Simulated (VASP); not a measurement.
# HgPd (P4/mmm) in VASP: notebook

Runs on HgPd. Level: PBEsol. Tasks: single point.

All numbers are computed with VASP 6.6.1; they aren't measurements. Logs are shortened: lines on timing, memory, paths and dates and some standing lists are left out, and cuts for length are marked.

## Step 1: The cell of the first run

Symmetry: P4/mmm, No. 123, tetragonal system. The conventional cell has a = 3.026 Å, b = 3.026 Å, c = 3.702 Å, α = 90.00°, β = 90.00°, γ = 90.00°. Within 3.8 Å of Hg (site symmetry 4/mmm) lie 8 Pd at 2.83 Å and 6 Hg at 3.03 to 3.70 Å. Pd (site symmetry 4/mmm) has 8 Hg at 2.83 Å and 6 Pd at 3.03 to 3.70 Å within 3.8 Å.

## Step 2: Single point, PBEsol

The input, INCAR:

```
SYSTEM = HgPd
PREC = Accurate
ENCUT = 520
EDIFF = 1E-6
ISMEAR = 0
SIGMA = 0.1
LREAL = .False.
LASPH = .True.
NELM = 80
ALGO = Fast
ISIF = 2
LWAVE = .False.
LCHARG = .False.
GGA = PS
NBANDS = 18
```

The input, KPOINTS:

```
regular mesh
0
Gamma
  14 14 12
  0 0 0
```

The input, POSCAR:

```
HgPd
1.0
    3.0260000000      0.0000000000      0.0000000000
    0.0000000000      3.0260000000      0.0000000000
    0.0000000000      0.0000000000      3.7020000000
Hg Pd
1 1
Direct
    0.0000000000      0.0000000000      0.0000000000
    0.5000000000      0.5000000000      0.5000000000
```

Potentials or basis: VASP PAW PBE potentials, release 64 (Hg, Pd).

Launch:

```
> cat potpaw_PBE.64/Hg/POTCAR potpaw_PBE.64/Pd/POTCAR > POTCAR
> mpirun -np 1 vasp_std > vasp.out
```

OUTCAR:

```text
SYSTEM = HgPd
   PREC = Accurate
   ENCUT = 520
   EDIFF = 1E-6
   ISMEAR = 0
   LREAL = .False.
   LASPH = .True.
   NELM = 80
   ISIF = 2
   GGA = PS

 ion  position               nearest neighbor table
   1  0.000  0.000  0.000-   2 2.83   2 2.83   2 2.83   2 2.83   2 2.83   2 2.83   2 2.83   2 2.83

   2  0.500  0.500  0.500-   1 2.83   1 2.83   1 2.83   1 2.83   1 2.83   1 2.83   1 2.83   1 2.83

  LATTYP: Found a simple tetragonal cell.
 ALAT       =     3.0260000000
 C/A-ratio  =     1.2233972241

  Lattice vectors:

 A1 = (   3.0260000000,   0.0000000000,   0.0000000000)
 A2 = (   0.0000000000,   3.0260000000,   0.0000000000)
 A3 = (   0.0000000000,   0.0000000000,   3.7020000000)

Analysis of symmetry for initial positions (statically):
=====================================================================
 Subroutine PRICEL returns:
 Original cell was already a primitive cell.

 Routine SETGRP: Setting up the symmetry group for a
 simple tetragonal supercell.

 Subroutine GETGRP returns: Found 16 space group operations
 (whereof 16 operations were pure point group operations)
 out of a pool of 16 trial point group operations.

The static configuration has the point symmetry D_4h.

Analysis of symmetry for dynamics (positions and initial velocities):
=====================================================================
 Subroutine PRICEL returns:
 Original cell was already a primitive cell.

 Routine SETGRP: Setting up the symmetry group for a
 simple tetragonal supercell.

 Subroutine GETGRP returns: Found 16 space group operations
 (whereof 16 operations were pure point group operations)
 out of a pool of 16 trial point group operations.

The dynamic configuration has the point symmetry D_4h.

 Subroutine INISYM returns: Found 16 space group operations
 (whereof 16 operations are pure point group operations),
 and found     1 'primitive' translations

----------------------------------------------------------------------------------------

                                     Primitive cell

  volume of cell :      33.8980

  direct lattice vectors                    reciprocal lattice vectors
     3.026000000  0.000000000  0.000000000     0.330469266  0.000000000  0.000000000
     0.000000000  3.026000000  0.000000000     0.000000000  0.330469266  0.000000000
     0.000000000  0.000000000  3.702000000     0.000000000  0.000000000  0.270124257

  length of vectors
     3.026000000  3.026000000  3.702000000     0.330469266  0.330469266  0.270124257

  position of ions in fractional coordinates (direct lattice)
     0.000000000  0.000000000  0.000000000
     0.500000000  0.500000000  0.500000000

  ion indices of the primitive-cell ions
   primitive index   ion index
                 1           1
                 2           2

----------------------------------------------------------------------------------------

 KPOINTS: regular mesh

Automatic generation of k-mesh.
 Grid dimensions read from file:
 generate k-points for:   14   14   12

 Generating k-lattice:

  Cartesian coordinates                     Fractional coordinates (reciprocal lattice)
     0.023604948  0.000000000  0.000000000     0.071428571  0.000000000  0.000000000
     0.000000000  0.023604948  0.000000000     0.000000000  0.071428571  0.000000000
     0.000000000  0.000000000  0.022510355     0.000000000  0.000000000  0.083333333

  Length of vectors
     0.023604948  0.023604948  0.022510355

  Shift w.r.t. Gamma in fractional coordinates (k-lattice)
     0.000000000  0.000000000  0.000000000

 Subroutine IBZKPT returns following result:
 ===========================================

 Found    252 irreducible k-points:

 Following reciprocal coordinates:
            Coordinates               Weight
  0.000000  0.000000  0.000000      1.000000
  0.071429  0.000000  0.000000      4.000000
  0.142857  0.000000  0.000000      4.000000
  0.214286  0.000000  0.000000      4.000000
  0.285714  0.000000  0.000000      4.000000
  0.357143  0.000000  0.000000      4.000000
[... 16 lines left out ...]
  0.285714  0.214286  0.000000      8.000000
  0.357143  0.214286  0.000000      8.000000
 [... further k-points ...]
   k-points           NKPTS =    252   k-points in BZ     NKDIM =    252   number of bands    NBANDS=     18
   number of dos      NEDOS =    301   number of ions     NIONS =      2
   total plane-waves  NPLWV =  16128
   dimension x,y,z NGX =    24 NGY =   24 NGZ =   28
   dimension x,y,z NGXF=    48 NGYF=   48 NGZF=   56
   ions per type =               1   1
   NGX,Y,Z   is equivalent  to a cutoff of  13.19, 13.19, 12.57 a.u.
   NGXF,Y,Z  is equivalent  to a cutoff of  26.37, 26.37, 25.15 a.u.
 SYSTEM =  HgPd
   PREC   = accura    normal or accurate (medium, high low for compatibility)
   ISTART =      0    job   : 0-new  1-cont  2-samecut
   ICHARG =      2    charge: 1-file 2-atom 10-const
   ISPIN  =      1    spin polarized calculation?
   LNONCOLLINEAR =      F non collinear calculations
   LSORBIT =      F    spin-orbit coupling
   LASPH  =      T    aspherical Exc in radial PAW
   ENCUT  =  520.0 eV  38.22 Ry    6.18 a.u.   5.63  5.63  6.88*2*pi/ulx,y,z
   NELM   =     80;   NELMIN=  2; NELMDL= -5     # of ELM steps
   EDIFF  = 0.1E-05   stopping-criterion for ELM
   LREAL  =      F    real-space projection
   EDIFFG = 0.1E-04   stopping-criterion for IOM
   NSW    =      0    number of steps for IOM
   IBRION =     -1    ionic relax: 0-MD 1-quasi-New 2-CG
   NFREE  =      0    steps in history (QN), initial steepest desc. (CG)
   ISIF   =      2    stress and relaxation
   ISYM   =      2    0-nonsym 1-usesym 2-fastsym
   POTIM  = 0.5000    time-step for ionic-motion
   TEBEG  =    0.0;   TEEND  =   0.0 temperature during run
   PSTRESS=    0.0 pullay stress
   NELECT =      22.0000    total number of electrons
   NUPDOWN=      -1.0000    fix difference up-down
   EMIN   =  10.00;   EMAX   =-10.00  energy-range for DOS
   EFERMI =   0.00;   METHOD = LEGACY
   ISMEAR =     0;   SIGMA  =   0.10  broadening in eV -4-tet -1-fermi 0-gaus
   EFERMI_NEDOS =   21; number of points for ismear=-14 and -15
   IALGO  =     68    algorithm
   IMIX   =      4    mixing-type and parameters
     AMIX     =   0.40;   BMIX     =  1.00
     AMIX_MAG =   1.60;   BMIX_MAG =  1.00
  volume/ion in A,a.u.               =      16.95       114.38
  Fermi-wavevector in a.u.,A,eV,Ry     =   1.417395  2.678489 27.334231  2.009009
  Thomas-Fermi vector in A             =   2.538630
   LORBIT       =      0    0 simple, 1 ext, 2 COOP (PROOUT), +10 PAW based schemes
   GGA     = PS    functional components
   LHFCALC =     F    Hartree Fock is set to
   AEXX    =    0.0000 exact exchange contribution
   IVDW    =     0    specifies the selected vdW correction
   LEPSILON=     F    determine dielectric tensor
   LRPA    =     F    only Hartree local field effects (RPA)
 non-spin polarized calculation
 RMM-DIIS sequential band-by-band and
 Gauss-broadening in eV      SIGMA  =   0.10
  energy-cutoff  :      520.00
  volume of cell :       33.90
 maximum number of plane-waves:       928
 NGX is ok and might be reduce to    24
   NGX = 11   NGY = 11   NGZ = 13

 number of electron      21.9999999 magnetization

 Free energy of the ion-electron system (eV)
  ---------------------------------------------------
  ext. energy  EPLUGINS =         0.00000000
  ---------------------------------------------------
  free energy    TOTEN  =        -6.98437119 eV

  energy without entropy =       -6.98182944  energy(sigma->0) =       -6.98310032

 E-fermi :   6.8096     XC(G=0): -12.7323

 val. band max:        6.8007470124   @ k =   0.1429   0.1429   0.3333
 cond. band min:       6.8313039243   @ k =   0.5000   0.0714   0.2500
 fundamental gap:      0.0305569119
 Fermi energy:         6.8096219115

 k-point     1 :       0.0000    0.0000    0.0000
  band No.  band energies     occupation
      1      -3.0120      2.00000
      2      -1.7916      2.00000
      3      -1.4947      2.00000
      4      -0.1914      2.00000
      5      -0.1914      2.00000
      6       0.3033      2.00000
[... 10 lines left out ...]
     17      22.4160      0.00000
     18      23.1393      0.00000

 k-point     2 :       0.0714    0.0000    0.0000
  band No.  band energies     occupation
      1      -2.9070      2.00000
      2      -1.7436      2.00000
      3      -1.4572      2.00000
      4      -0.2251      2.00000
      5      -0.1757      2.00000
      6       0.2721      2.00000
[... 10 lines left out ...]
     17      22.5092      0.00000
     18      23.4400      0.00000

 k-point     3 :       0.1429    0.0000    0.0000
  band No.  band energies     occupation
      1      -2.6101      2.00000
      2      -1.6001      2.00000
      3      -1.3413      2.00000
      4      -0.3181      2.00000
      5      -0.1309      2.00000
      6       0.1858      2.00000
[... 10 lines left out ...]
     17      22.7032      0.00000
     18      23.5856      0.00000

 k-point     4 :       0.2143    0.0000    0.0000
  band No.  band energies     occupation
      1      -2.1979      2.00000
      2      -1.3565      2.00000
      3      -1.1199      2.00000
      4      -0.4499      2.00000
      5      -0.0644      2.00000
      6       0.0637      2.00000
[... 375 lines left out ...]
      4      -0.6165      2.00000
      5      -0.3030      2.00000
      6      -0.0516      2.00000
[... 10 lines left out ...]
     17      22.2850      0.00000
     18      23.4116      0.00000

 k-point    23 :       0.2857    0.2143    0.0000
  band No.  band energies     occupation
      1      -1.1841      2.00000
      2      -0.9502      2.00000
      3      -0.7473      2.00000
      4      -0.6897      2.00000
      5      -0.3967      2.00000
      6       0.2472      2.00000
[... 10 lines left out ...]
     17      21.0323      0.00000
     18      22.0586      0.00000

 k-point    24 :       0.3571    0.2143    0.0000
  band No.  band energies     occupation
      1      -1.1174      2.00000
      2      -0.8832      2.00000
      3      -0.8772      2.00000
      4      -0.5871      2.00000
      5      -0.4650      2.00000
      6       1.0293      2.00000
[... 10 lines left out ...]
     17      19.9425      0.00000
     18      20.6131      0.00000

 [... further k-points ...]

------------------------ aborting loop because EDIFF is reached ----------------------------------------

  FORCE on cell =-STRESS in cart. coord.  units (eV):
  Direction    XX          YY          ZZ          XY          YZ          ZX
  --------------------------------------------------------------------------------------
  -------------------------------------------------------------------------------------
  Total        0.1508625      0.1508625      0.2976393      0.0000000      0.0000000      0.0000000
  in kB        7.1304603      7.1304603     14.0678126      0.0000000      0.0000000      0.0000000
  external PRESSURE =       9.4429111 kB  Pullay stress =       0.0000000 kB

 VOLUME and BASIS-vectors are now :
 -----------------------------------------------------------------------------
  energy-cutoff  :      520.00
  volume of cell :       33.90
      direct lattice vectors                 reciprocal lattice vectors
     3.026000000  0.000000000  0.000000000     0.330469266  0.000000000  0.000000000
     0.000000000  3.026000000  0.000000000     0.000000000  0.330469266  0.000000000
     0.000000000  0.000000000  3.702000000     0.000000000  0.000000000  0.270124257

 POSITION                                       TOTAL-FORCE (eV/Angst)
 -----------------------------------------------------------------------------------
      0.00000      0.00000      0.00000         0.000000      0.000000      0.000000
      1.51300      1.51300      1.85100         0.000000      0.000000      0.000000
 -----------------------------------------------------------------------------------
    total drift:                                0.000000      0.000000     -0.000000

  FREE ENERGIE OF THE ION-ELECTRON SYSTEM (eV)
  ---------------------------------------------------
  free  energy   TOTEN  =        -6.9843711946 eV

  energy  without entropy=       -6.9818294446  energy(sigma->0) =       -6.98310032
```

Run time: 32 s. Hardware: 1 thread of Intel Xeon 6975P-C (Granite Rapids), shared host; peak memory 0.27 GiB.

What came out:

| Quantity | Value |
| --- | --- |
| Free energy | -6.9844 eV |
| Pressure | 0.9 GPa |
| Band gap on the k mesh | zero (bands 11 and 12 overlap by 3.92 eV) |

Levels at points of the mesh, in eV from the Fermi level:
```tsv
k point	band 8	band 9	band 10	band 11	band 12	band 13	band 14	band 15
(0.00, 0.00, 0.00)	-2.76	-1.54	-1.54	-1.40	2.59	8.14	8.14	8.40
(0.50, 0.00, 0.00)	-3.53	-3.50	-2.48	-1.99	0.19	9.88	10.13	11.03
(0.50, 0.50, 0.00)	-1.68	-1.68	-0.86	-0.14	-0.14	3.17	6.31	10.24
(0.00, 0.00, 0.50)	-3.84	-2.42	-2.42	-1.90	-1.57	12.85	12.85	14.10
(0.50, 0.00, 0.50)	-1.71	-1.58	-1.52	-1.39	-0.93	1.95	4.43	13.65
(0.50, 0.50, 0.50)	-4.12	-1.70	-0.85	1.53	5.43	5.43	6.37	6.37
```

Caveat: the PAW data sets were made with another functional, which shifts forces and pressure a little; spin-orbit coupling is left out, which moves the levels of the heavy elements.

## Step 3: Single point, PBEsol (17.46 Å³/atom)

This run uses another cell than the first one, of 17.46 Å³/atom.

The input, INCAR:

```
SYSTEM = HgPd
  PREC = Accurate
  ENCUT = 520
  EDIFF = 1E-7
  ISMEAR = 0
  SIGMA = 0.1
  LREAL = .False.
  LASPH = .True.
  NELM = 100
  ALGO = Fast
  ISIF = 2
  LWAVE = .False.
  LCHARG = .False.
  GGA = PS
  NBANDS = 18
```

The input, KPOINTS:

```
Automatic mesh
0
Gamma
  14 14 12
  0 0 0
```

The input, POSCAR:

```
HgPd
1.0
    3.0392642818      0.0000000000      0.0000000000
    0.0000000000      3.0392642818      0.0000000000
    0.0000000000      0.0000000000      3.7794152859
Hg Pd
1 1
Direct
    0.0000000000      0.0000000000      0.0000000000
    0.5000000000      0.5000000000      0.5000000000
```

Potentials or basis: VASP PAW PBE potentials, release 64 (Hg, Pd).

Launch:

```
> cat potpaw_PBE.64/Hg/POTCAR potpaw_PBE.64/Pd/POTCAR > POTCAR
> mpirun -np 1 vasp_std > vasp.out
```

It took 38 s on 1 thread of Intel Xeon 6975P-C (Granite Rapids), shared host; peak memory 0.27 GiB.

The run converged. Its results:

* Free energy: -6.9790 eV
* Pressure: -3.1 GPa
* Band gap on the k mesh: zero (bands 11 and 12 overlap by 3.85 eV)

Stress tensor (GPa, compression positive):
```
-3.15  0.00  0.00
 0.00 -3.15  0.00
 0.00  0.00 -3.04
```

Levels at points of the mesh, in eV from the Fermi level:
| k point | band 8 | band 9 | band 10 | band 11 | band 12 | band 13 | band 14 | band 15 |
| --- | --- | --- | --- | --- | --- | --- | --- | --- |
| (0.00, 0.00, 0.00) | -2.68 | -1.46 | -1.46 | -1.30 | 2.40 | 7.87 | 8.25 | 8.25 |
| (0.50, 0.00, 0.00) | -3.39 | -3.31 | -2.32 | -1.86 | 0.27 | 9.47 | 9.77 | 10.64 |
| (0.50, 0.50, 0.00) | -1.65 | -1.65 | -0.76 | 0.04 | 0.04 | 3.06 | 6.26 | 9.96 |
| (0.00, 0.00, 0.50) | -3.66 | -2.25 | -2.25 | -1.88 | -1.44 | 12.66 | 12.66 | 14.04 |
| (0.50, 0.00, 0.50) | -1.65 | -1.47 | -1.46 | -1.31 | -0.78 | 1.81 | 4.29 | 13.71 |
| (0.50, 0.50, 0.50) | -3.90 | -1.64 | -0.75 | 1.51 | 5.29 | 5.29 | 6.28 | 6.28 |

Caveat: the cell stands under tension; the PAW data sets were made with another functional, which shifts forces and pressure a little; spin-orbit coupling is left out, which moves the levels of the heavy elements.

## Step 4: Single point, PBEsol (17.96 Å³/atom)

This run uses another cell than the first one, of 17.96 Å³/atom.

The input, INCAR:

```
SYSTEM = HgPd
PREC = Accurate ; ENCUT = 520
EDIFF = 1E-7 ; ISMEAR = 0
SIGMA = 0.1 ; LREAL = .FALSE.
LASPH = .TRUE. ; NELM = 60
ALGO = Fast ; ISIF = 2
LWAVE = .FALSE. ; LCHARG = .TRUE.
GGA = PS ; LELF = .TRUE.
LVHAR = .TRUE. ; NBANDS = 18
```

The input, KPOINTS:

```
Automatic mesh
0
G
  14 14 12
  0 0 0
```

The input, POSCAR:

```
HgPd
1.0
    3.0684897697      0.0000000000      0.0000000000
    0.0000000000      3.0684897697      0.0000000000
    0.0000000000      0.0000000000      3.8157580470
Hg Pd
1 1
Direct
    0.0000000000      0.0000000000      0.0000000000
    0.5000000000      0.5000000000      0.5000000000
```

Launch:

```
> cat potpaw_PBE.64/Hg/POTCAR potpaw_PBE.64/Pd/POTCAR > POTCAR
> mpirun -np 1 vasp_std > vasp.out
```

It took 39 s on 1 thread of Intel Xeon 6975P-C (Granite Rapids), shared host; peak memory 0.28 GiB.

It converged, with:

| Quantity | Value |
| --- | --- |
| Free energy | -6.9489 eV |
| Pressure | -6.5 GPa |
| Band gap on the k mesh | zero (bands 11 and 12 overlap by 3.65 eV) |

Stress tensor (GPa, compression positive):
```
-6.51  0.00  0.00
 0.00 -6.51  0.00
 0.00  0.00 -6.42
```

Levels at points of the mesh, in eV from the Fermi level:
| k point | band 9 | band 10 | band 11 | band 12 | band 13 | band 14 |
| --- | --- | --- | --- | --- | --- | --- |
| (0.00, 0.00, 0.00) | -1.43 | -1.43 | -1.26 | 2.42 | 7.59 | 8.15 |
| (0.50, 0.00, 0.00) | -3.17 | -2.22 | -1.79 | 0.25 | 9.27 | 9.55 |
| (0.50, 0.50, 0.00) | -1.63 | -0.74 | 0.11 | 0.11 | 2.87 | 6.06 |
| (0.00, 0.00, 0.50) | -2.16 | -2.16 | -1.81 | -1.39 | 12.41 | 12.41 |
| (0.50, 0.00, 0.50) | -1.42 | -1.36 | -1.28 | -0.68 | 1.68 | 4.13 |
| (0.50, 0.50, 0.50) | -1.58 | -0.74 | 1.38 | 5.19 | 5.19 | 6.17 |

Caveat: the cell stands under tension; the PAW data sets were made with another functional, which shifts forces and pressure a little; spin-orbit coupling is left out, which moves the levels of the heavy elements.

## Step 5: Summary

```tsv
cell	further INCAR settings	gap on the mesh (eV)	pressure (GPa)
a = 3.026, b = 3.026, c = 3.702 Å, 2 atoms	ALGO = Fast; EDIFF = 1e-06; NBANDS = 18	none	0.9
a = 3.039, b = 3.039, c = 3.779 Å, 2 atoms	ALGO = Fast; EDIFF = 1e-07; NBANDS = 18	none	-3.1
a = 3.068, b = 3.068, c = 3.816 Å, 2 atoms	ALGO = Fast; EDIFF = 1e-07; NBANDS = 18	none	-6.5
```

Alike in all rows: task single point; level PBEsol; potentials or basis VASP PAW PBE potentials, release 64 (Hg, Pd); no spin polarisation; k mesh 14 × 14 × 12; cutoff (eV) 520; smearing gaussian 0.1 eV.

Caveats: the PAW data sets were made with another functional, which shifts forces and pressure a little; spin-orbit coupling is left out, which moves the levels of the heavy elements; the cell stands under tension (at least some runs).

Total energies depend on the potentials used, so only differences within one code and one set of settings carry meaning.
